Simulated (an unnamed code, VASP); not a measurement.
# ZnSe (Stilleite): VASP beside the unnamed code, part 2 of 2

One calculation is typed for both programs; each brings its own data sets. How far apart do they land? The structure shown is the end of the unnamed-code relaxation below.

VASP 6.6.1 and the unnamed code.

So far. Step 6 (VASP: single point, LDA, pair 2): The run ends at a pressure of 3.01 GPa.

## Step 7: Comparison

What differs besides the data sets and the points named for the pairs above, as far as they apply: the data sets hold 28 valence electrons in the unnamed code (on its PAW soft_1 files) and 18 in VASP. Total energies have different zeros and are not compared.

Compared:

| quantity | unnamed code | VASP | difference |
| --- | --- | --- | --- |
| pressure (GPa) | 2.59 | 3.01 | -0.43 |
| gap on the k mesh (eV) | 1.233 | 1.279 | -0.046 |

A gap on the mesh is an upper bound, since the band edges may lie between its points.

## Step 8: unnamed code: relaxation, LDA

This run makes the geometry at which the two programs are then compared. The cell compared in this pair holds 42.79 Å³, against 41.63 Å³ for the pair before.

The structure compared here is the end of the unnamed-code relaxation.

input.yaml

```yaml
crystal:
  lattice:
    - [0.0, 2.7558386713, 2.7836754256]
    - [2.7558386713, 0.0, 2.7836754256]
    - [2.7558386713, 2.7558386713, 0.0]
  atoms:
    - { symbol: Zn, position: [0.0, 0.0, 0.0] }
    - { symbol: Se, position: [0.75, 0.75, 0.75] }
  conventional_axes: [[-1, 1, 1], [1, -1, 1], [1, 1, -1]]
kpoints:
  mp_grid: { grid: [12, 12, 12] }
hamiltonian:
  xc: lda
  pseudopotentials: { kind: paw, paw: { folder: soft_1 }, xc_functional: pbe }
scf:
  occupations: { method: gaussian, width: 0.02 }
output:
  forces: true
  stress: true
  eigenvalues: true
relax:
  adjacent_minimum: "off"
  f_tol: 0.001
  max_steps: 60
  cell: { stress_tol: 0.01, fix: [a, b, gamma] }
```

Command:

```
$ dft run input.yaml --threads 4 --pin off --max-ram 10240MiB --backend cpu --events-out ev --progress --plain --runs-dir out
```

Numbers of over 12 decimals in the logs are rounded to 6 here.

The program printed:

```text
[...]
Crystal: 2 atoms, lattice volume = 42.282 Å³
Basis set: ecut = 420 eV, 869 PW (Γ)
Bands: 18, of which v1, the nominal top of the filled ones, is band 14 counted from 1 (13 counted from 0)
Symmetry: 8 space group operations
[...]
k-points: 163 of 1728 (time reversal used)
[...]
k-point 162: bands = [... 10 lower, 0.7752, 1.8860, 4.7280, 4.7280, 9.8254, 10.5326, 17.8800, 18.6002]
--- Relaxed structure (3 steps of the walk, 3 accepted, 1 SCFs on fresh bases) ---
[...]
cell:  # Å, volume = 42.7860 Å³
    - [0, 2.7558386713, 2.816851]
    - [2.7558386713, 0, 2.816851]
    - [2.7558386713, 2.7558386713, 0]
  atoms:
    - { symbol: Zn, position: [0, 0, 0] }
    - { symbol: Se, position: [0.750000, 0.750000, 0.750000] }
[key lines of the parts left out:]
SCF converged after 6 iterations
Free energy (F): -8630.859150 eV
Fermi energy:    7.729618 eV
P = ⅓ Tr σ = 0.5894 GPa (5.894 kbar)
```

Run time: 11 s. Hardware: 4 threads of Arm Neoverse V2, shared host; peak memory 0.46 GiB.

## Step 9: VASP: single point, LDA, pair 3

The same cell, functional (in two slightly different forms), mesh and smearing now go to VASP, with its own data sets.

INCAR

```
SYSTEM = ZnSe
PREC = Accurate
ENCUT = 500
EDIFF = 1E-06
NELM = 120
ISMEAR = 0
SIGMA = 0.02
LREAL = .FALSE.
ALGO = Normal
GGA = CA
NBANDS = 15
LORBIT = 11
LWAVE = .FALSE.
LCHARG = .FALSE.
ISIF = 2
LASPH = .TRUE.
GGA_COMPAT = .FALSE.
EFERMI = MIDGAP
KPAR = 2
```

POSCAR

```
ZnSe
1.0
    0.0000000000      2.7558386713      2.8168511308
    2.7558386713      0.0000000000      2.8168511308
    2.7558386713      2.7558386713      0.0000000000
Zn Se
1 1
Direct
    0.0000000000      0.0000000000      0.0000000000
    0.7500000000      0.7500000000      0.7500000000
```

KPOINTS

```
Automatic mesh
0
Gamma
12 12 12
0 0 0
```

The projector-augmented-wave data sets are Zn and Se (LDA family, release 64).

Command:

```
$ mpirun -np 2 vasp_std
```

The program printed:

```text
[... set-up lines as in an earlier step ...]
 entering main loop
       N       E                     dE             d eps       ncg     rms          rms(c)
DAV:   1     0.860466504718E+02    0.86047E+02   -0.87814E+03  4890   0.137E+03
DAV:   2    -0.217658984706E+01   -0.88223E+02   -0.83341E+02  5380   0.260E+02
DAV:   3    -0.763599555796E+01   -0.54594E+01   -0.54368E+01  6010   0.643E+01
DAV:   4    -0.768249931849E+01   -0.46504E-01   -0.46497E-01  5905   0.634E+00
[...]
DAV:  10    -0.736946401439E+01   -0.17995E-04   -0.12598E-04  6176   0.124E-01    0.195E-02
DAV:  11    -0.736945594262E+01    0.80718E-05   -0.17077E-05  7419   0.678E-02    0.475E-03
DAV:  12    -0.736945597007E+01   -0.27441E-07   -0.28008E-06  5681   0.128E-02
   1 F= -.73694560E+01 E0= -.73694560E+01  d E =0.000000E+00
```

Parts of OUTCAR (step 9):

```text
  Total        0.3373974      0.3373974      0.1060343      0.0000000     -0.0000000      0.0000000
  in kB       12.6342908     12.6342908      3.9705935      0.0000000     -0.0000000      0.0000000
  external PRESSURE =       9.7463917 kB  Pullay stress =       0.0000000 kB

 POSITION                                       TOTAL-FORCE (eV/Angst)
 -----------------------------------------------------------------------------------
      0.00000      0.00000      0.00000         0.000000     -0.000000      0.000000
      4.13376      4.13376      4.22528        -0.000000      0.000000     -0.000000
 -----------------------------------------------------------------------------------
    total drift:                                0.000005      0.000005      0.000003

  FREE ENERGIE OF THE ION-ELECTRON SYSTEM (eV)
  ---------------------------------------------------
  free  energy   TOTEN  =        -7.3694559701 eV

  energy  without entropy=       -7.3694559701  energy(sigma->0) =       -7.36945597

[... 1 part as in an earlier step ...]

[... 2 further parts left out ...]
[key lines of the parts left out:]
E-fermi :   2.7460
```

The run ends at a pressure of 0.97 GPa.

## Step 10: Side by side

What differs besides the data sets and the points named for the pairs above, as far as they apply: the data sets hold 28 valence electrons in the unnamed code (on its PAW soft_1 files) and 18 in VASP. Total energies have different zeros and are not compared.

Compared:

| quantity | unnamed code | VASP | difference |
| --- | --- | --- | --- |
| pressure (GPa) | 0.59 | 0.97 | -0.39 |
| gap on the k mesh (eV) | 1.250 | 1.294 | -0.045 |

A gap on the mesh is an upper bound, since the band edges may lie between its points.

## Step 11: Results

```json
{
  "difference in gap on the k mesh (single point, LDA, pair 1)": "-0.046 eV",
  "difference in gap on the k mesh (single point, LDA, pair 2)": "-0.046 eV",
  "difference in gap on the k mesh (single point, LDA, pair 3)": "-0.045 eV"
}
```

The difference in gap on the k mesh is -0.046 eV (single point, LDA, pair 2), within the 0.08 eV picked in this series as the mark of a large difference. The data sets hold unlike numbers of valence electrons (28 in the unnamed code and 18 in VASP), so part of the differences may come from the potentials. 5 further pairs of this series are not shown here. How closely two codes agree says nothing of how well the functional describes the real material.

[Lines on the potential files, build, host, timing and source positions are cut from VASP's logs without a mark.]

[Logs are printed without paths, hosts, clocks, repeated set-up lines and the standing remarks that a program may print on its own settings, such as how far it seeks lower states.]

[Hosts, paths, dates, database ids (printed as entryN), source tags and the programs' standing remarks are cut or masked in the printed files.]

[VASP runs that did not converge can be left out without a line of their own.]
